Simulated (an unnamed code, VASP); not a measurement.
# Cross-check of ZrO2 (Cubic zirconia) between VASP and the unnamed code, part 3 of 3

Wanted: the spread between two codes on one cell, functional and k mesh. The cell is taken from a series of runs on this material, whose earlier steps may have relaxed, scaled, displaced or heated it; both programs get it as it stands.

VASP 6.6.1 and the unnamed code.

So far: Set-up; the unnamed code: zone-centre phonons, LDA, pair 1; VASP: zone-centre phonons, LDA, pair 1.

## (4) Side by side

Known differences besides the potentials themselves: the two LDA forms differ slightly; fixed occupations in the unnamed code, narrow Gaussian smearing in VASP; the cutoff is 420 eV in the unnamed code and 600 eV in VASP; VASP's log shows a relativistic correction to its local exchange, the unnamed code's none. Total energies have different zeros and are not compared.

Both answers:

| quantity | unnamed code | VASP | difference |
| --- | --- | --- | --- |
| ε∞ xx | 5.72 | 5.73 | -0.24 % |
| ε∞ yy | 5.72 | 5.73 | -0.24 % |
| ε∞ zz | 5.92 | 5.94 | -0.26 % |
| Born charge of O1 (mean of the diagonal) (e) | -2.88 | -2.88 | 0.00 |
| Born charge of Zr3 (mean of the diagonal) (e) | 5.76 | 5.76 | 0.00 |
| optical mode 1 to 2 (cm⁻¹) | 295.2 | 302.1 | -2.30 % |
| optical mode 3 (cm⁻¹) | 296.4 | 303.8 | -2.44 % |
| optical mode 4 (cm⁻¹) | 576.1 | 579.5 | -0.58 % |
| optical mode 5 to 6 (cm⁻¹) | 623.7 | 627.1 | -0.54 % |

Modes are paired by rising frequency, not by their patterns, so a pair may set unlike modes beside each other; they are those without the splitting of longitudinal modes.

## (5) the unnamed code: zone-centre phonons, LDA, pair 2

Second derivatives magnify differences that forces hide, and they need a tight electronic threshold. The cell compared in this pair holds 31.25 Å³, against 30.76 Å³ for the pair before.

The cell is taken from a series of runs on this material, whose earlier steps may have relaxed, scaled, displaced or heated it; both programs get it as it stands.

File input.yaml:

```yaml
crystal:
  lattice:
    - [0.0, 2.4881045046, 2.5237817341]
    - [2.4881045046, 0.0, 2.5237817341]
    - [2.4881045046, 2.4881045046, 0.0]
  atoms:
    - { symbol: O, position: [0.25, 0.25, 0.25] }
    - { symbol: O, position: [0.75, 0.75, 0.75] }
    - { symbol: Zr, position: [0.0, 0.0, 0.0] }
kpoints:
  mp_grid: { grid: [8, 8, 8] }
hamiltonian:
  xc: lda
  pseudopotentials: { kind: paw, paw: { folder: soft_1 }, xc_functional: pbe }
scf:
  occupations: { method: fixed }
output:
  eigenvalues: true
phonons:
  method: dfpt
  dielectric: true
  rigid_motions: translations
```

Run with:

```bash
$ dft run input.yaml --threads 4 --pin off --max-ram 10240MiB --backend cpu --events-out ev --progress --plain --runs-dir out
```

Numbers of over 12 decimals in the logs are rounded to 6 here.

What it wrote:

```text
[...]
Crystal: 3 atoms, lattice volume = 31.248 Å³
Basis set: ecut = 420 eV, 609 PW (Γ), exchange–correlation on 48×48×48 points (8 copies of the dense FFT grid, shifted against one another)
Bands: 16, of which v1, the nominal top of the filled ones, is band 12 counted from 1 (11 counted from 0)
Symmetry: 16 space group operations
k-points: 260 of 512 (irreducible under 1 space group operation, time reversal used)
[...]
optical modes at Γ + LO–TO along q̂ = [1.0000, 0.0000, 0.0000]:
      ω (cm⁻¹)  modes    IR ((D/Å)²/amu)
[...]
optical modes at Γ + LO–TO along q̂ = [0.0000, 1.0000, 0.0000]:
      ω (cm⁻¹)  modes    IR ((D/Å)²/amu)
[...]
optical modes at Γ + LO–TO along q̂ = [0.0000, 0.0000, 1.0000]:
      ω (cm⁻¹)  modes    IR ((D/Å)²/amu)
        279.58      2            63.6878
        578.48      1             0.0000
        602.09      2             0.0000
        679.47      1            32.8963
[key lines of the parts left out:]
SCF converged after 9 iterations
Free energy (F): -5193.566268 eV
Fermi energy:    12.685978 eV
```

It took 80 s on 4 threads of Intel Xeon at 2.50GHz (Skylake/Cascade Lake), shared host; peak memory 0.77 GiB.

## (6) VASP: zone-centre phonons, LDA, pair 2

The same cell, functional (in two slightly different forms) and mesh now go to VASP, with its own data sets.

File INCAR:

```
SYSTEM = ZrO2
PREC = Accurate
ENCUT = 600
EDIFF = 1E-08
NELM = 120
ISMEAR = 0
SIGMA = 0.01
LREAL = .FALSE.
ALGO = Normal
GGA = CA
NBANDS = 18
LASPH = .TRUE.
LORBIT = 11
LWAVE = .FALSE.
LCHARG = .FALSE.
ISIF = 2
IBRION = 8
LEPSILON = .TRUE.
GGA_COMPAT = .FALSE.
EFERMI = MIDGAP
KPAR = 2
```

File POSCAR:

```
ZrO2
1.0
    0.0000000000      2.4881045046      2.5237817341
    2.4881045046      0.0000000000      2.5237817341
    2.4881045046      2.4881045046      0.0000000000
O Zr
2 1
Direct
    0.2500000000      0.2500000000      0.2500000000
    0.7500000000      0.7500000000      0.7500000000
    0.0000000000      0.0000000000      0.0000000000
```

File KPOINTS:

```
Automatic mesh
0
Gamma
8 8 8
0 0 0
```

PAW data sets: O and Zr_sv (LDA family, release 64).

Run with:

```bash
$ mpirun -np 2 vasp_std
```

What it wrote:

```text
[... set-up lines as in an earlier step ...]
 entering main loop
       N       E                     dE             d eps       ncg     rms          rms(c)
DAV:   1     0.202579953442E+03    0.20258E+03   -0.15734E+04  2124   0.154E+03
DAV:   2    -0.274235369264E+02   -0.23000E+03   -0.22437E+03  2540   0.385E+02
DAV:   3    -0.371320879503E+02   -0.97086E+01   -0.96673E+01  2880   0.765E+01
DAV:   4    -0.374475326957E+02   -0.31544E+00   -0.31519E+00  2896   0.106E+01
[...]
DAV:  14    -0.313558240616E+02    0.67255E-07   -0.27463E-07  2734   0.401E-03    0.430E-03
DAV:  15    -0.313558240441E+02    0.17488E-07   -0.52450E-08  2272   0.234E-03    0.402E-04
DAV:  16    -0.313558240441E+02    0.60481E-10   -0.39649E-09  1084   0.529E-04
   1 F= -.31355824E+02 E0= -.31355824E+02  d E =0.000000E+00
 Linear response reoptimize wavefunctions to high precision
DAV:   1    -0.313558240442E+02   -0.95042E-10   -0.27247E-09  2112   0.333E-04
DAV:   2    -0.313558240441E+02    0.23192E-10   -0.10034E-10  1074   0.558E-05
 Linear response G [H, r] |phi>, progress :
  Direction:   1
[...]
RMM:  29    -0.668214662251E+00    0.14855E-08   -0.25188E-08  4336   0.130E-05    0.248E-06
 first order change of Fermi-energy   0.69013E-04
 force on displaced ion       3 direction 1 :  -7.138   0.000   0.000
 Born effective charge ion    3 direction 1 :   5.717   0.000   0.000
 Linear response progress:
  Degree of freedom:   4/  4
       N       E                     dE             d eps       ncg     rms          rms(c)
RMM:   1    -0.708898854696E+00   -0.70890E+00    0.18736E+00  2686   0.122E+01
RMM:   2    -0.663484331742E+00    0.45415E-01   -0.95199E-02  3272   0.216E+00    0.209E-01
RMM:   3    -0.665507834689E+00   -0.20235E-02   -0.31218E-02  3727   0.635E-01    0.784E-02
RMM:   4    -0.667225765418E+00   -0.17179E-02   -0.92620E-03  4729   0.272E-01    0.442E-02
[...]
RMM:  14    -0.667502412158E+00   -0.50938E-06    0.10581E-06  5027   0.497E-04    0.968E-05
RMM:  15    -0.667502787797E+00   -0.37564E-06    0.10416E-06  5122   0.359E-04    0.103E-04
RMM:  16    -0.667503041944E+00   -0.25415E-06    0.77870E-07  4977   0.261E-04    0.100E-04
 first order change of Fermi-energy   0.10879E-04
 force on displaced ion       3 direction 3 :   0.000   0.000  -7.184
 Born effective charge ion    3 direction 3 :   0.000   0.000   5.810
 Born effective charges drift removed
 Linear response finished
```

Hardware: 2 MPI ranks of Intel Xeon 6975P-C (Granite Rapids), shared host.

OUTCAR, selected parts (step 6):

```text
  Total        1.4208414      1.4208414      0.1200068      0.0000000     -0.0000000     -0.0000000
  in kB       72.8512767     72.8512767      6.1531506      0.0000000     -0.0000000     -0.0000000
  external PRESSURE =      50.6185680 kB  Pullay stress =       0.0000000 kB

 POSITION                                       TOTAL-FORCE (eV/Angst)
 -----------------------------------------------------------------------------------
      1.24405      1.24405      1.26189         0.000000      0.000000      0.000000
      3.73216      3.73216      3.78567        -0.000000     -0.000000     -0.000000
      0.00000      0.00000      0.00000         0.000000      0.000000      0.000000
 -----------------------------------------------------------------------------------
    total drift:                                0.000000      0.000000      0.000000

 MACROSCOPIC STATIC DIELECTRIC TENSOR (including local field effects in DFT)
 ------------------------------------------------------
           5.770695     0.000000     0.000000
           0.000000     5.770695     0.000000
          -0.000000    -0.000000     5.869274
 ------------------------------------------------------

 MACROSCOPIC STATIC DIELECTRIC TENSOR IONIC CONTRIBUTION
 ------------------------------------------------------
          26.514764    -0.000000    -0.000000
          -0.000000    26.514764    -0.000000
          -0.000000    -0.000000    27.261225
 ------------------------------------------------------

[... 1 part as in an earlier step ...]

[... 1 further part left out ...]
```

## (7) Differences

The two programs side by side:

| quantity | unnamed code | VASP | difference |
| --- | --- | --- | --- |
| ε∞ xx | 5.76 | 5.77 | -0.23 % |
| ε∞ yy | 5.76 | 5.77 | -0.23 % |
| ε∞ zz | 5.86 | 5.87 | -0.24 % |
| Born charge of O1 (mean of the diagonal) (e) | -2.87 | -2.87 | 0.00 |
| Born charge of Zr3 (mean of the diagonal) (e) | 5.75 | 5.75 | 0.00 |
| optical mode 1 to 2 (cm⁻¹) | 279.6 | 286.3 | -2.34 % |
| optical mode 3 (cm⁻¹) | 279.6 | 286.6 | -2.43 % |
| optical mode 4 (cm⁻¹) | 578.5 | 581.5 | -0.52 % |
| optical mode 5 to 6 (cm⁻¹) | 602.1 | 605.3 | -0.53 % |

Modes are paired by rising frequency, not by their patterns, so a pair may set unlike modes beside each other; they are those without the splitting of longitudinal modes.

## (8) What came out

```json
{
  "r.m.s. difference of the optical zone-centre modes, each program's sorted by frequency (zone-centre phonons, LDA, pair 1)": "5.6 cm⁻¹",
  "difference in optical mode 3 (zone-centre phonons, LDA, pair 1)": "-2.4 %",
  "r.m.s. difference of the optical zone-centre modes, each program's sorted by frequency (zone-centre phonons, LDA, pair 2)": "5.3 cm⁻¹",
  "difference in optical mode 3 (zone-centre phonons, LDA, pair 2)": "-2.4 %"
}
```

In words: The r.m.s. difference of the optical zone-centre modes, each program's sorted by frequency is 5.6 cm⁻¹ (zone-centre phonons, LDA, pair 1). Among the rows given in per cent, the largest difference of the zone-centre phonons, LDA, pair 1 pair is in optical mode 3, -2.4 %. Among the rows given in per cent, the largest difference of the zone-centre phonons, LDA, pair 2 pair is in optical mode 3, -2.4 %. Such differences can come from data sets, numerical settings and the points named under the comparisons, not from the functional's error against experiment.

[Lines on the potential files, build, host, timing and source positions are cut from VASP's logs without a mark.]

[Logs are printed without paths, hosts, clocks, repeated set-up lines and the standing remarks that a program may print on its own settings, such as how far it seeks lower states.]

[Hosts, paths, dates, database ids (printed as entryN), source tags and the programs' standing remarks are cut or masked in the printed files.]

[VASP runs that did not converge can be left out without a line of their own.]
